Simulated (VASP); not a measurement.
# S2O5F2 (P-42_1c) in VASP: electric field gradients with r2SCAN

Aim: the electric field gradients of S2O5F2 with r2SCAN.

Everything below comes from runs of VASP 6.6.1. Logs are shortened: lines on timing, memory, paths and dates and some standing lists are left out, and cuts for length are marked.

## Step 1: The cell of the first run

Symmetry: P-42_1c, No. 114, tetragonal system. Conventional cell: a = 7.494 Å, b = 7.494 Å, c = 9.249 Å, α = 90.00°, β = 90.00°, γ = 90.00°. Within 1.9 Å of S (site symmetry 1) lie 3 O at 1.40 to 1.62 Å and 1 F at 1.55 Å. O (site symmetry 1) has 1 S at 1.40 Å within 1.9 Å. O (site symmetry 1) has 1 S at 1.40 Å within 1.9 Å. O (site symmetry 2) has 2 S at 1.62 Å within 2.2 Å. F (site symmetry 1) has 1 S at 1.55 Å within 2.1 Å.

## Step 2: Electric field gradients, r2SCAN

Input file POSCAR:

```
S2O5F2
1.0
    7.4942067900      0.0000000000      0.0000000000
    0.0000000000      7.4942067900      0.0000000000
    0.0000000000      0.0000000000      9.2494986100
S O F
8 20 8
Direct
    0.5784016300      0.1738793600      0.6357676100
    0.4215983700      0.8261206400      0.6357676100
    0.3261206400      0.9215983700      0.1357676100
    0.8261206400      0.5784016300      0.3642323900
    0.1738793600      0.4215983700      0.3642323900
    0.9215983700      0.6738793600      0.8642323900
    0.0784016300      0.3261206400      0.8642323900
    0.6738793600      0.0784016300      0.1357676100
    0.5248732600      0.7907843100      0.5124374200
    0.3857574900      0.7045984400      0.7470240000
    0.2045984400      0.8857574900      0.2470240000
    0.7045984400      0.6142425100      0.2529760000
    0.2954015600      0.3857574900      0.2529760000
    0.8857574900      0.7954015600      0.7529760000
    0.1142425100      0.2045984400      0.7529760000
    0.7954015600      0.1142425100      0.2470240000
    0.5000000000      0.0000000000      0.2183477000
    0.0000000000      0.5000000000      0.7816523000
    0.0000000000      0.5000000000      0.2816523000
    0.5000000000      0.0000000000      0.7183477000
    0.7092156900      0.9751267400      0.0124374200
    0.4751267400      0.2092156900      0.5124374200
    0.0248732600      0.7092156900      0.9875625800
    0.2092156900      0.5248732600      0.4875625800
    0.7907843100      0.4751267400      0.4875625800
    0.2907843100      0.0248732600      0.0124374200
    0.9751267400      0.2907843100      0.9875625800
    0.6142425100      0.2954015600      0.7470240000
    0.5934338200      0.2575944700      0.0845986700
    0.2575944700      0.4065661800      0.9154013300
    0.7424055300      0.5934338200      0.9154013300
    0.0934338200      0.2424055300      0.4154013300
    0.9065661800      0.7575944700      0.4154013300
    0.4065661800      0.7424055300      0.0845986700
    0.2424055300      0.9065661800      0.5845986700
    0.7575944700      0.0934338200      0.5845986700
```

Input file INCAR.step1:

```
SYSTEM = S2O5F2
PREC = Accurate
ENCUT = 520
ISMEAR = -1
SIGMA = 0.02
LREAL = Auto
LASPH = .True.
NELM = 100
NBANDS = 136
GGA = PE
ALGO = Normal
EDIFF = 1E-4
LWAVE = .True.
LCHARG = .False.
```

Input file INCAR.step2:

```
SYSTEM = S2O5F2
PREC = Accurate
ENCUT = 520
EDIFF = 1E-8
ISMEAR = -1
SIGMA = 0.02
LREAL = Auto
LASPH = .True.
NELM = 100
ALGO = Normal
ISIF = 2
LWAVE = .False.
LCHARG = .False.
METAGGA = R2SCAN
LMIXTAU = .True.
LEFG = .True.
NBANDS = 136
ISTART = 1
```

Input file KPOINTS:

```
regular mesh
0
Gamma
  3 3 3
  0 0 0
```

Potentials or basis: VASP PAW PBE potentials, release 64 (S, O, F).

Run with:

```
$ cat potpaw_PBE.64/S/POTCAR potpaw_PBE.64/O/POTCAR potpaw_PBE.64/F/POTCAR > POTCAR
$ cp INCAR.step1 INCAR
$ mpirun -np 1 vasp_std > vasp.out
$ cp INCAR.step2 INCAR
$ mpirun -np 1 vasp_std > vasp.out
```

OUTCAR:

```text
SYSTEM = S2O5F2
   PREC = Accurate
   ENCUT = 520
   EDIFF = 1E-8
   ISMEAR = -1
   LREAL = Auto
   LASPH = .True.
   NELM = 100
   ISIF = 2
   METAGGA = R2SCAN
   ISTART = 1

 ion  position               nearest neighbor table
   1  0.578  0.174  0.636-  28 1.40  22 1.40  36 1.55  20 1.62
   2  0.422  0.826  0.636-  10 1.40   9 1.40  35 1.55  20 1.62
   3  0.326  0.922  0.136-  11 1.40  26 1.40  34 1.55  17 1.62
   4  0.826  0.578  0.364-  12 1.40  25 1.40  33 1.55  19 1.62
   5  0.174  0.422  0.364-  13 1.40  24 1.40  32 1.55  19 1.62
   6  0.922  0.674  0.864-  14 1.40  23 1.40  31 1.55  18 1.62
   7  0.078  0.326  0.864-  15 1.40  27 1.40  30 1.55  18 1.62
   8  0.674  0.078  0.136-  16 1.40  21 1.40  29 1.55  17 1.62
   9  0.525  0.791  0.512-   2 1.40
  10  0.386  0.705  0.747-   2 1.40
  11  0.205  0.886  0.247-   3 1.40
  12  0.705  0.614  0.253-   4 1.40
  13  0.295  0.386  0.253-   5 1.40
  14  0.886  0.795  0.753-   6 1.40
  15  0.114  0.205  0.753-   7 1.40
  16  0.795  0.114  0.247-   8 1.40
  17  0.500  0.000  0.218-   3 1.62   8 1.62
[... 5 lines left out ...]
  23  0.025  0.709  0.988-   6 1.40
  24  0.209  0.525  0.488-   5 1.40
  25  0.791  0.475  0.488-   4 1.40
  26  0.291  0.025  0.012-   3 1.40
[... 8 lines left out ...]
  35  0.242  0.907  0.585-   2 1.55
  36  0.758  0.093  0.585-   1 1.55

  LATTYP: Found a simple tetragonal cell.
 ALAT       =     7.4942067900
 C/A-ratio  =     1.2342198273

  Lattice vectors:

 A1 = (   7.4942067900,   0.0000000000,   0.0000000000)
 A2 = (   0.0000000000,   7.4942067900,   0.0000000000)
 A3 = (   0.0000000000,   0.0000000000,   9.2494986100)

Analysis of symmetry for initial positions (statically):
=====================================================================
 Subroutine PRICEL returns:
 Original cell was already a primitive cell.

 Routine SETGRP: Setting up the symmetry group for a
 simple tetragonal supercell.

 Subroutine GETGRP returns: Found  8 space group operations
 (whereof  4 operations were pure point group operations)
 out of a pool of 16 trial point group operations.

The static configuration has the point symmetry S_4 .
 The point group associated with its full space group is D_2d.

Analysis of symmetry for dynamics (positions and initial velocities):
=====================================================================
 Subroutine PRICEL returns:
 Original cell was already a primitive cell.

 Routine SETGRP: Setting up the symmetry group for a
 simple tetragonal supercell.

 Subroutine GETGRP returns: Found  8 space group operations
 (whereof  4 operations were pure point group operations)
 out of a pool of 16 trial point group operations.

The dynamic configuration has the point symmetry S_4 .
 The point group associated with its full space group is D_2d.

 Subroutine INISYM returns: Found  8 space group operations
 (whereof  4 operations are pure point group operations),
 and found     1 'primitive' translations

----------------------------------------------------------------------------------------

                                     Primitive cell

  volume of cell :     519.4808

  direct lattice vectors                    reciprocal lattice vectors
     7.494206790  0.000000000  0.000000000     0.133436403  0.000000000  0.000000000
     0.000000000  7.494206790  0.000000000     0.000000000  0.133436403  0.000000000
     0.000000000  0.000000000  9.249498610     0.000000000  0.000000000  0.108113968

  length of vectors
     7.494206790  7.494206790  9.249498610     0.133436403  0.133436403  0.108113968

  position of ions in fractional coordinates (direct lattice)
     0.578401630  0.173879360  0.635767610
     0.421598370  0.826120640  0.635767610
     0.326120640  0.921598370  0.135767610
     0.826120640  0.578401630  0.364232390
     0.173879360  0.421598370  0.364232390
     0.921598370  0.673879360  0.864232390
[... 28 lines left out ...]
     0.242405530  0.906566180  0.584598670
     0.757594470  0.093433820  0.584598670

[... 96 lines left out ...]
   NFREE  =      0    steps in history (QN), initial steepest desc. (CG)
   ISIF   =      2    stress and relaxation
   ISYM   =      2    0-nonsym 1-usesym 2-fastsym
   POTIM  = 0.5000    time-step for ionic-motion
   TEBEG  =    0.0;   TEEND  =   0.0 temperature during run
   PSTRESS=    0.0 pullay stress
   NELECT =     224.0000    total number of electrons
   NUPDOWN=      -1.0000    fix difference up-down
   EMIN   =  10.00;   EMAX   =-10.00  energy-range for DOS
   EFERMI =   0.00;   METHOD = LEGACY
   ISMEAR =    -1;   SIGMA  =   0.02  broadening in eV -4-tet -1-fermi 0-gaus
   EFERMI_NEDOS =   21; number of points for ismear=-14 and -15
   IALGO  =     38    algorithm
   IMIX   =      4    mixing-type and parameters
     AMIX     =   0.40;   BMIX     =  1.00
     AMIX_MAG =   1.60;   BMIX_MAG =  1.00
  volume/ion in A,a.u.               =      14.43        97.38
  Fermi-wavevector in a.u.,A,eV,Ry     =   1.236804  2.337221 20.812627  1.529685
  Thomas-Fermi vector in A             =   2.371398
   LORBIT       =      0    0 simple, 1 ext, 2 COOP (PROOUT), +10 PAW based schemes
   METAGGA = R2SCAN    functional components
   LHFCALC =     F    Hartree Fock is set to
   AEXX    =    0.0000 exact exchange contribution
   IVDW    =     0    specifies the selected vdW correction
   LEPSILON=     F    determine dielectric tensor
   LRPA    =     F    only Hartree local field effects (RPA)
 non-spin polarized calculation
  energy-cutoff  :      520.00
  volume of cell :      519.48
 maximum number of plane-waves:     14004
 NGX is ok and might be reduce to    56
   NGX = 27   NGY = 27   NGZ = 35

 number of electron     223.9999975 magnetization

 Free energy of the ion-electron system (eV)
  ---------------------------------------------------
  ext. energy  EPLUGINS =         0.00000000
  ---------------------------------------------------
  free energy    TOTEN  =      -258.83785096 eV

  energy without entropy =     -258.83785096  energy(sigma->0) =     -258.83785096

 E-fermi :  -1.8446     XC(G=0):  -8.8030

 val. band max:       -2.4423504906   @ k =   0.0000   0.0000   0.0000
 cond. band min:       4.2793158432   @ k =   0.0000   0.0000   0.0000
 fundamental gap:      6.7216663339
 Fermi energy:        -1.8445840406

 k-point     1 :       0.0000    0.0000    0.0000
  band No.  band energies     occupation
      1     -28.5909      2.00000
      2     -28.5654      2.00000
      3     -28.5496      2.00000
      4     -28.5420      2.00000
      5     -28.3006      2.00000
      6     -28.3006      2.00000
[... 751 lines left out ...]
    123       6.5019      0.00000
    124       6.5513      0.00000
 [bands above 124 left out]

------------------------ aborting loop because EDIFF is reached ----------------------------------------

  FORCE on cell =-STRESS in cart. coord.  units (eV):
  Direction    XX          YY          ZZ          XY          YZ          ZX
  --------------------------------------------------------------------------------------
  -------------------------------------------------------------------------------------
  Total        0.4024441      0.4024441      0.5379061      0.0000000      0.0000000      0.0000000
  in kB        1.2412139      1.2412139      1.6590042      0.0000000      0.0000000      0.0000000
  external PRESSURE =       1.3804773 kB  Pullay stress =       0.0000000 kB

 VOLUME and BASIS-vectors are now :
 -----------------------------------------------------------------------------
  energy-cutoff  :      520.00
  volume of cell :      519.48
      direct lattice vectors                 reciprocal lattice vectors
     7.494206790  0.000000000  0.000000000     0.133436403  0.000000000  0.000000000
     0.000000000  7.494206790  0.000000000     0.000000000  0.133436403  0.000000000
     0.000000000  0.000000000  9.249498610     0.000000000  0.000000000  0.108113968

 POSITION                                       TOTAL-FORCE (eV/Angst)
 -----------------------------------------------------------------------------------
      4.33466      1.30309      5.88053        -0.018363      0.005118     -0.005562
      3.15955      6.19112      5.88053         0.018363     -0.005118     -0.005562
      2.44402      6.90665      1.25578        -0.005118      0.018363     -0.005562
      6.19112      4.33466      3.36897        -0.005118     -0.018363      0.005562
      1.30309      3.15955      3.36897         0.005118      0.018363      0.005562
      6.90665      5.05019      7.99372         0.018363      0.005118      0.005562
[... 28 lines left out ...]
      1.81664      6.79399      5.40724        -0.015908      0.018019     -0.003177
      5.67757      0.70021      5.40724         0.015908     -0.018019     -0.003177
 -----------------------------------------------------------------------------------
    total drift:                               -0.000001     -0.000001     -0.000000

  FREE ENERGIE OF THE ION-ELECTRON SYSTEM (eV)
  ---------------------------------------------------
  free  energy   TOTEN  =      -258.8378509637 eV

  energy  without entropy=     -258.8378509637  energy(sigma->0) =     -258.83785096

 Electric field gradients (V/A^2)
---------------------------------------------------------------------
 ion       V_xx      V_yy      V_zz      V_xy      V_xz      V_yz
---------------------------------------------------------------------
   1      45.644    29.783   -75.427   -13.486   -81.967   -47.167
   2      45.644    29.783   -75.427   -13.486    81.967    47.167
   3      29.783    45.644   -75.427   -13.486    47.167    81.967
   4      29.783    45.644   -75.427    13.486   -47.167    81.967
   5      29.783    45.644   -75.427    13.486    47.167   -81.967
   6      45.644    29.783   -75.427    13.486   -81.967    47.167
[... 28 lines left out ...]
  35     163.369   -64.117   -99.252  -121.294   108.857   -39.908
  36     163.369   -64.117   -99.252  -121.294  -108.857    39.908
---------------------------------------------------------------------

 Electric field gradients after diagonalization (V/A^2)
 (convention: |V_zz| > |V_xx| > |V_yy|)
----------------------------------------------------------------------
 ion       V_xx      V_yy      V_zz     asymmetry (V_yy - V_xx)/ V_zz
----------------------------------------------------------------------
   1      88.784    42.459  -131.243       0.353
   2      88.784    42.459  -131.243       0.353
   3      88.784    42.459  -131.243       0.353
   4      88.784    42.459  -131.243       0.353
   5      88.784    42.459  -131.243       0.353
   6      88.784    42.459  -131.243       0.353
[... 28 lines left out ...]
  35    -138.984  -114.880   253.863       0.095
  36    -138.984  -114.880   253.863       0.095
----------------------------------------------------------------------

           NMR quadrupolar parameters

 Cq : quadrupolar parameter    Cq=e*Q*V_zz/h
 eta: asymmetry parameters     (V_yy - V_xx)/ V_zz
 Q  : nuclear electric quadrupole moment in mb (millibarn)
----------------------------------------------------------------------
 ion       Cq(MHz)       eta       Q (mb)
----------------------------------------------------------------------
   1      -0.317       0.353       1.000
   2      -0.317       0.353       1.000
   3      -0.317       0.353       1.000
   4      -0.317       0.353       1.000
   5      -0.317       0.353       1.000
   6      -0.317       0.353       1.000
[... 28 lines left out ...]
  35       0.614       0.095       1.000
  36       0.614       0.095       1.000
----------------------------------------------------------------------
```

Run time: 20 min. Hardware: 1 thread of Intel Xeon 6975P-C (Granite Rapids), shared host; peak memory 0.69 GiB.

Results:

| Item | Value |
| --- | --- |
| Free energy | -258.8379 eV |
| Pressure | 0.1 GPa |
| Largest force | 0.036 eV/Å |
| Band gap on the k mesh | 6.72 eV |
| Largest electric field gradient by atom | S -131.2; O +115.0, +114.0, +175.8 (each value once); F +253.9 V/Å² |

Forces on the atoms (eV/Å):
```
S   -0.018  0.005 -0.006
S    0.018 -0.005 -0.006
S   -0.005  0.018 -0.006
S   -0.005 -0.018  0.006
S    0.005  0.018  0.006
S    0.018  0.005  0.006
S   -0.018 -0.005  0.006
S    0.005 -0.018 -0.006
O    0.015 -0.014 -0.030
O   -0.017 -0.019  0.021
O   -0.019 -0.017  0.021
O   -0.019  0.017 -0.021
O    0.019 -0.017 -0.021
O   -0.017  0.019 -0.021
O    0.017 -0.019 -0.021
O    0.019  0.017  0.021
O    0.000  0.000  0.029
O    0.000  0.000 -0.029
O    0.000  0.000 -0.029
O    0.000  0.000  0.029
O    0.014 -0.015 -0.030
O   -0.015  0.014 -0.030
O    0.015  0.014  0.030
O    0.014  0.015  0.030
O   -0.014 -0.015  0.030
O   -0.014  0.015 -0.030
O   -0.015 -0.014  0.030
O    0.017  0.019  0.021
F   -0.018  0.016 -0.003
F    0.016  0.018  0.003
F   -0.016 -0.018  0.003
F   -0.018 -0.016  0.003
F    0.018  0.016  0.003
F    0.018 -0.016 -0.003
F   -0.016  0.018 -0.003
F    0.016 -0.018 -0.003
```

Levels at points of the mesh, in eV from the valence-band top:
```csv
k point,band 109,band 110,band 111,band 112,band 113,band 114,band 115,band 116
"(0.00, 0.00, 0.00)",-0.10,-0.04,0.00,0.00,6.72,7.69,7.71,7.89
```

Electric field gradients, principal values (V/Å²):
```csv
atom,least,middle,greatest (by size)
1 S,42.459,88.784,-131.243
2 S,42.459,88.784,-131.243
3 S,42.459,88.784,-131.243
4 S,42.459,88.784,-131.243
5 S,42.459,88.784,-131.243
6 S,42.459,88.784,-131.243
7 S,42.459,88.784,-131.243
8 S,42.459,88.784,-131.243
9 O,-49.984,-65.035,115.019
10 O,-46.033,-67.962,113.995
11 O,-46.033,-67.962,113.995
12 O,-46.033,-67.962,113.995
13 O,-46.033,-67.962,113.995
14 O,-46.033,-67.962,113.995
15 O,-46.033,-67.962,113.995
16 O,-46.033,-67.962,113.995
17 O,-29.294,-146.486,175.780
18 O,-29.294,-146.486,175.780
19 O,-29.294,-146.486,175.780
20 O,-29.294,-146.486,175.780
21 O,-49.984,-65.035,115.019
22 O,-49.984,-65.035,115.019
23 O,-49.984,-65.035,115.019
24 O,-49.984,-65.035,115.019
25 O,-49.984,-65.035,115.019
26 O,-49.984,-65.035,115.019
27 O,-49.984,-65.035,115.019
28 O,-46.033,-67.962,113.995
29 F,-114.880,-138.984,253.863
30 F,-114.880,-138.984,253.863
31 F,-114.880,-138.984,253.863
32 F,-114.880,-138.984,253.863
33 F,-114.880,-138.984,253.863
34 F,-114.880,-138.984,253.863
35 F,-114.880,-138.984,253.863
36 F,-114.880,-138.984,253.863
```

Caveat: without QUAD_EFG the Cq values of the log hold for a quadrupole moment of 1 mb, not for the nuclei; the PAW data sets were made with another functional, which shifts forces and pressure a little. A k mesh can miss the band edges.
